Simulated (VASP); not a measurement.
# BW2 (I4/mcm) in VASP: single point with PBEsol

Aim: the single point of BW2 with PBEsol.

All numbers are computed with VASP 6.6.1; they aren't measurements. Logs are shortened: lines on timing, memory, paths and dates and some standing lists are left out, and cuts for length are marked.

## Step 1: The cell of the first run

It takes space group I4/mcm (No. 140, tetragonal). Conventional cell: a = 5.536 Å, b = 5.536 Å, c = 4.751 Å, α = 90.00°, β = 90.00°, γ = 90.00°. Within 3.1 Å of B (site symmetry 422) lie 8 W at 2.37 Å and 2 B at 2.38 Å. Within 3.1 Å of W (site symmetry m2m) lie 4 B at 2.37 Å and 11 W at 2.66 to 3.03 Å.

## Step 2: Single point, PBEsol

Contents of POSCAR:

```
BW2
1.0
   -2.7681225217      2.7681225217      2.3753482252
    2.7681225217     -2.7681225217      2.3753482252
    2.7681225217      2.7681225217     -2.3753482252
B W
2 4
Direct
    0.2500000000      0.2500000000      0.0000000000
    0.7500000000      0.7500000000      0.0000000000
    0.6699262554      0.1699262554      0.8398525108
    0.1699262554      0.3300737446      0.5000000000
    0.3300737446      0.8300737446      0.1601474892
    0.8300737446      0.6699262554      0.5000000000
```

Contents of INCAR.step1:

```
PREC     = Accurate       # precision mode
ENCUT    = 520            # plane-wave cutoff, eV
EDIFF    = 1E-6           # SCF threshold, eV
ISMEAR   = 0              # smearing method
SIGMA    = 0.1            # smearing width, eV
LREAL    = False          # projectors in reciprocal space
LASPH    = True           # aspherical terms in the spheres
NELM     = 80             # most SCF steps
ALGO     = Fast           # electronic algorithm
ISIF     = 2              # what is computed and relaxed
LWAVE    = False          # write WAVECAR
LCHARG   = True           # write CHGCAR
LMAXMIX  = 4              # l up to which the mixer works
GGA      = PS             # functional
NBANDS   = 40             # bands
```

Contents of KPOINTS.step1:

```
regular mesh
0
Gamma
  10 10 10
```

Contents of INCAR.step2:

```
PREC     = Accurate       # precision mode
ENCUT    = 520            # plane-wave cutoff, eV
EDIFF    = 1E-6           # SCF threshold, eV
ISMEAR   = -5             # smearing method
SIGMA    = 0.1            # smearing width, eV
LREAL    = False          # projectors in reciprocal space
LASPH    = True           # aspherical terms in the spheres
NELM     = 80             # most SCF steps
ALGO     = Fast           # electronic algorithm
ISIF     = 2              # what is computed and relaxed
LWAVE    = False          # write WAVECAR
LCHARG   = False          # write CHGCAR
LMAXMIX  = 4              # l up to which the mixer works
GGA      = PS             # functional
LORBIT   = 11             # projections on sites
NBANDS   = 40             # bands
NEDOS    = 2001           # points of the DOS
ICHARG   = 11             # starting density
```

Contents of KPOINTS.step2:

```
regular mesh
0
Gamma
  15 15 15
```

Potentials or basis: VASP PAW PBE potentials, release 64 (B, W_sv).

Command:

```bash
cat potpaw_PBE.64/B/POTCAR potpaw_PBE.64/W_sv/POTCAR > POTCAR
cp INCAR.step1 INCAR
cp KPOINTS.step1 KPOINTS
mpirun -np 1 vasp_std > vasp.out
cp INCAR.step2 INCAR
cp KPOINTS.step2 KPOINTS
mpirun -np 1 vasp_std > vasp.out
```

OUTCAR:

```text
PREC = Accurate
   ENCUT = 520
   EDIFF = 1E-6
   ISMEAR = -5
   LREAL = False
   LASPH = True
   NELM = 80
   ISIF = 2
   GGA = PS
   LORBIT = 11
   ICHARG = 11

 ion  position               nearest neighbor table
   1  0.250  0.250  0.000-   3 2.37   5 2.37   6 2.37   4 2.37   5 2.37   4 2.37   6 2.37   3 2.37

   2  0.750  0.750  0.000-   3 2.37   5 2.37   5 2.37   4 2.37   6 2.37   6 2.37   3 2.37   4 2.37

   3  0.670  0.170  0.840-   1 2.37   2 2.37   1 2.37   2 2.37   5 2.66   5 2.69   5 2.69   4 2.91
                             6 2.91   6 2.91   4 2.91   4 3.03   6 3.03   6 3.03   4 3.03
   4  0.170  0.330  0.500-   2 2.37   1 2.37   1 2.37   2 2.37   6 2.66   6 2.69   6 2.69   5 2.91
                             5 2.91   3 2.91   3 2.91   3 3.03   5 3.03   5 3.03   3 3.03
   5  0.330  0.830  0.160-   1 2.37   2 2.37   1 2.37   2 2.37   3 2.66   3 2.69   3 2.69   4 2.91
                             6 2.91   6 2.91   4 2.91   6 3.03   4 3.03   4 3.03   6 3.03
   6  0.830  0.670  0.500-   1 2.37   2 2.37   2 2.37   1 2.37   4 2.66   4 2.69   4 2.69   3 2.91
                             5 2.91   5 2.91   3 2.91   3 3.03   5 3.03   3 3.03   5 3.03

  LATTYP: Found a body centered tetragonal cell.
 ALAT       =     5.5362450434
 C/A-ratio  =     0.8581080521

  Lattice vectors:

 A1 = (  -2.7681225217,   2.7681225217,   2.3753482252)
 A2 = (   2.7681225217,  -2.7681225217,   2.3753482252)
 A3 = (   2.7681225217,   2.7681225217,  -2.3753482252)

Analysis of symmetry for initial positions (statically):
=====================================================================
 Subroutine PRICEL returns:
 Original cell was already a primitive cell.

 Routine SETGRP: Setting up the symmetry group for a
 body centered tetragonal supercell.

 Subroutine GETGRP returns: Found 16 space group operations
 (whereof  8 operations were pure point group operations)
 out of a pool of 16 trial point group operations.

The static configuration has the point symmetry C_4h.
 The point group associated with its full space group is D_4h.

Analysis of symmetry for dynamics (positions and initial velocities):
=====================================================================
 Subroutine PRICEL returns:
 Original cell was already a primitive cell.

 Routine SETGRP: Setting up the symmetry group for a
 body centered tetragonal supercell.

 Subroutine GETGRP returns: Found 16 space group operations
 (whereof  8 operations were pure point group operations)
 out of a pool of 16 trial point group operations.

The dynamic configuration has the point symmetry C_4h.
 The point group associated with its full space group is D_4h.

 Subroutine INISYM returns: Found 16 space group operations
 (whereof  8 operations are pure point group operations),
 and found     1 'primitive' translations

----------------------------------------------------------------------------------------

                                     Primitive cell

  volume of cell :      72.8044

  direct lattice vectors                    reciprocal lattice vectors
    -2.768122522  2.768122522  2.375348225     0.000000000  0.180627843  0.210495453
     2.768122522 -2.768122522  2.375348225     0.180627843  0.000000000  0.210495453
     2.768122522  2.768122522 -2.375348225     0.180627843  0.180627843  0.000000000

  length of vectors
     4.579004671  4.579004671  4.579004671     0.277371147  0.277371147  0.255446345

  position of ions in fractional coordinates (direct lattice)
     0.250000000  0.250000000  0.000000000
     0.750000000  0.750000000  0.000000000
     0.669926255  0.169926255  0.839852511
     0.169926255  0.330073745  0.500000000
     0.330073745  0.830073745  0.160147489
     0.830073745  0.669926255  0.500000000

  ion indices of the primitive-cell ions
   primitive index   ion index
                 1           1
                 2           2
                 3           3
                 4           4
                 5           5
                 6           6

----------------------------------------------------------------------------------------

 KPOINTS: regular mesh

Automatic generation of k-mesh.
 Grid dimensions read from file:
 generate k-points for:   15   15   15

 Generating k-lattice:

  Cartesian coordinates                     Fractional coordinates (reciprocal lattice)
     0.000000000  0.012041856  0.014033030     0.066666667 -0.000000000  0.000000000
     0.012041856  0.000000000  0.014033030    -0.000000000  0.066666667  0.000000000
     0.012041856  0.012041856  0.000000000     0.000000000  0.000000000  0.066666667

  Length of vectors
     0.018491410  0.018491410  0.017029756

  Shift w.r.t. Gamma in fractional coordinates (k-lattice)
     0.000000000  0.000000000  0.000000000

 TETIRR: Found   8139 inequivalent tetrahedra from    20250

 Subroutine IBZKPT returns following result:
 ===========================================

 Found    288 irreducible k-points:

 Following reciprocal coordinates:
            Coordinates               Weight
  0.000000  0.000000  0.000000      1.000000
  0.066667  0.000000  0.000000      8.000000
  0.133333  0.000000  0.000000      8.000000
  0.200000  0.000000 -0.000000      8.000000
  0.266667  0.000000  0.000000      8.000000
  0.333333  0.000000  0.000000      8.000000
[... 16 lines left out ...]
  0.133333  0.133333  0.000000      8.000000
  0.200000  0.133333  0.000000     16.000000
 [... further k-points ...]
   k-points           NKPTS =    288   k-points in BZ     NKDIM =    288   number of bands    NBANDS=     40
   number of dos      NEDOS =   2001   number of ions     NIONS =      6
   total plane-waves  NPLWV =  46656
   dimension x,y,z NGX =    36 NGY =   36 NGZ =   36
   dimension x,y,z NGXF=    72 NGYF=   72 NGZF=   72
   ions per type =               2   4
   NGX,Y,Z   is equivalent  to a cutoff of  13.07, 13.07, 13.07 a.u.
   NGXF,Y,Z  is equivalent  to a cutoff of  26.14, 26.14, 26.14 a.u.
 SYSTEM =  unknown system
   PREC   = accura    normal or accurate (medium, high low for compatibility)
   ISTART =      0    job   : 0-new  1-cont  2-samecut
   ICHARG =     11    charge: 1-file 2-atom 10-const
   ISPIN  =      1    spin polarized calculation?
   LNONCOLLINEAR =      F non collinear calculations
   LSORBIT =      F    spin-orbit coupling
   LASPH  =      T    aspherical Exc in radial PAW
   ENCUT  =  520.0 eV  38.22 Ry    6.18 a.u.   8.51  8.51  8.51*2*pi/ulx,y,z
   NELM   =     80;   NELMIN=  2; NELMDL=  0     # of ELM steps
   EDIFF  = 0.1E-05   stopping-criterion for ELM
   LREAL  =      F    real-space projection
   EDIFFG = 0.1E-04   stopping-criterion for IOM
   NSW    =      0    number of steps for IOM
   IBRION =     -1    ionic relax: 0-MD 1-quasi-New 2-CG
   NFREE  =      0    steps in history (QN), initial steepest desc. (CG)
   ISIF   =      2    stress and relaxation
   ISYM   =      2    0-nonsym 1-usesym 2-fastsym
   POTIM  = 0.5000    time-step for ionic-motion
   TEBEG  =    0.0;   TEEND  =   0.0 temperature during run
   PSTRESS=    0.0 pullay stress
   NELECT =      62.0000    total number of electrons
   NUPDOWN=      -1.0000    fix difference up-down
   EMIN   =  10.00;   EMAX   =-10.00  energy-range for DOS
   EFERMI =   0.00;   METHOD = LEGACY
   ISMEAR =    -5;   SIGMA  =   0.10  broadening in eV -4-tet -1-fermi 0-gaus
   EFERMI_NEDOS =   21; number of points for ismear=-14 and -15
   IALGO  =     68    algorithm
   IMIX   =      4    mixing-type and parameters
     AMIX     =   0.40;   BMIX     =  1.00
     AMIX_MAG =   1.60;   BMIX_MAG =  1.00
  volume/ion in A,a.u.               =      12.13        81.88
  Fermi-wavevector in a.u.,A,eV,Ry     =   1.551742  2.932367 32.761499  2.407902
  Thomas-Fermi vector in A             =   2.656217
   LORBIT       =     11    0 simple, 1 ext, 2 COOP (PROOUT), +10 PAW based schemes
   GGA     = PS    functional components
   LHFCALC =     F    Hartree Fock is set to
   AEXX    =    0.0000 exact exchange contribution
   IVDW    =     0    specifies the selected vdW correction
   LEPSILON=     F    determine dielectric tensor
   LRPA    =     F    only Hartree local field effects (RPA)
 non-spin polarized calculation
 RMM-DIIS sequential band-by-band and
 Fermi weights with tetrahedron method with Bloechl corrections
  energy-cutoff  :      520.00
  volume of cell :       72.80
 maximum number of plane-waves:      1984
 NGX is ok and might be reduce to    36

 number of electron      62.0000001 magnetization

 Free energy of the ion-electron system (eV)
  ---------------------------------------------------
  ext. energy  EPLUGINS =         0.00000000
  ---------------------------------------------------
  free energy    TOTEN  =       -71.08228499 eV

  energy without entropy =      -71.08228499  energy(sigma->0) =      -71.08228499

 E-fermi :  11.4890     XC(G=0): -13.8284

 val. band max:       11.5340975169   @ k =  -0.2000  -0.4667   0.1333
 cond. band min:      11.3761576178   @ k =  -0.2667  -0.4000   0.2667
 fundamental gap:     -0.1579398991
 Fermi energy:        11.4889720446

 k-point     1 :       0.0000    0.0000    0.0000
  band No.  band energies     occupation
      1     -62.6318      2.00000
      2     -62.5419      2.00000
      3     -62.4680      2.00000
      4     -62.4680      2.00000
      5     -27.2250      2.00000
      6     -27.1873      2.00000
[... 32 lines left out ...]
     39      17.1982      0.00000
     40      17.3438      0.00000

 k-point     2 :       0.0667    0.0000    0.0000
  band No.  band energies     occupation
      1     -62.6299      2.00000
      2     -62.5415      2.00000
      3     -62.4694      2.00000
      4     -62.4690      2.00000
      5     -27.2361      2.00000
      6     -27.2014      2.00000
[... 939 lines left out ...]
  band No.  band energies     occupation
      1     -62.5969      2.00000
      2     -62.5335      2.00000
      3     -62.4926      2.00000
      4     -62.4874      2.00000
      5     -27.3552      2.00000
      6     -27.2553      2.00000
[... 32 lines left out ...]
     39      15.9271      0.00000
     40      16.7337      0.00000

 [... further k-points ...]

------------------------ aborting loop because EDIFF is reached ----------------------------------------

  FORCE on cell =-STRESS in cart. coord.  units (eV):
  Direction    XX          YY          ZZ          XY          YZ          ZX
  --------------------------------------------------------------------------------------
  -------------------------------------------------------------------------------------
  Total        0.2757026      0.2757026      0.4121005      0.0000000      0.0000000      0.0000000
  in kB        6.0672741      6.0672741      9.0689257      0.0000000      0.0000000      0.0000000
  external PRESSURE =       7.0678246 kB  Pullay stress =       0.0000000 kB

 VOLUME and BASIS-vectors are now :
 -----------------------------------------------------------------------------
  energy-cutoff  :      520.00
  volume of cell :       72.80
      direct lattice vectors                 reciprocal lattice vectors
    -2.768122522  2.768122522  2.375348225     0.000000000  0.180627843  0.210495453
     2.768122522 -2.768122522  2.375348225     0.180627843  0.000000000  0.210495453
     2.768122522  2.768122522 -2.375348225     0.180627843  0.180627843  0.000000000

 POSITION                                       TOTAL-FORCE (eV/Angst)
 -----------------------------------------------------------------------------------
      0.00000      0.00000      1.18767        -0.000000     -0.000000     -0.000000
      0.00000      0.00000      3.56302        -0.000000     -0.000000     -0.000000
      0.94075      3.70888      0.00000        -0.004051     -0.004051      0.000000
      1.82737      0.94075      0.00000         0.004051     -0.004051      0.000000
      1.82737     -0.94075      2.37535         0.004051      0.004051     -0.000000
      0.94075      1.82737      2.37535        -0.004051      0.004051      0.000000
 -----------------------------------------------------------------------------------
    total drift:                               -0.000000     -0.000000      0.000000

  FREE ENERGIE OF THE ION-ELECTRON SYSTEM (eV)
  ---------------------------------------------------
  free  energy   TOTEN  =       -71.0822849897 eV

  energy  without entropy=      -71.0822849897  energy(sigma->0) =      -71.08228499

 total charge

# of ion       s       p       d       tot
------------------------------------------
    1        0.672   1.151   0.000   1.823
    2        0.672   1.151   0.000   1.823
    3        2.372   6.375   3.437  12.184
    4        2.372   6.375   3.437  12.184
    5        2.372   6.375   3.437  12.184
    6        2.372   6.375   3.437  12.184
--------------------------------------------------
tot         10.833  27.804  13.746  52.383
```

It took 9.3 min on 1 thread of AMD EPYC 9R45 (Zen 5), shared host; peak memory 0.66 GiB.

Results:

| Quantity | Value |
| --- | --- |
| Valence electrons inside the program's atomic spheres | B 1.82; W 12.18 |

Caveat: the PAW data sets were made with another functional, which shifts forces and pressure a little; spin-orbit coupling is left out, which moves the levels of the heavy elements; tetrahedron occupations give inexact forces and stress in metals.
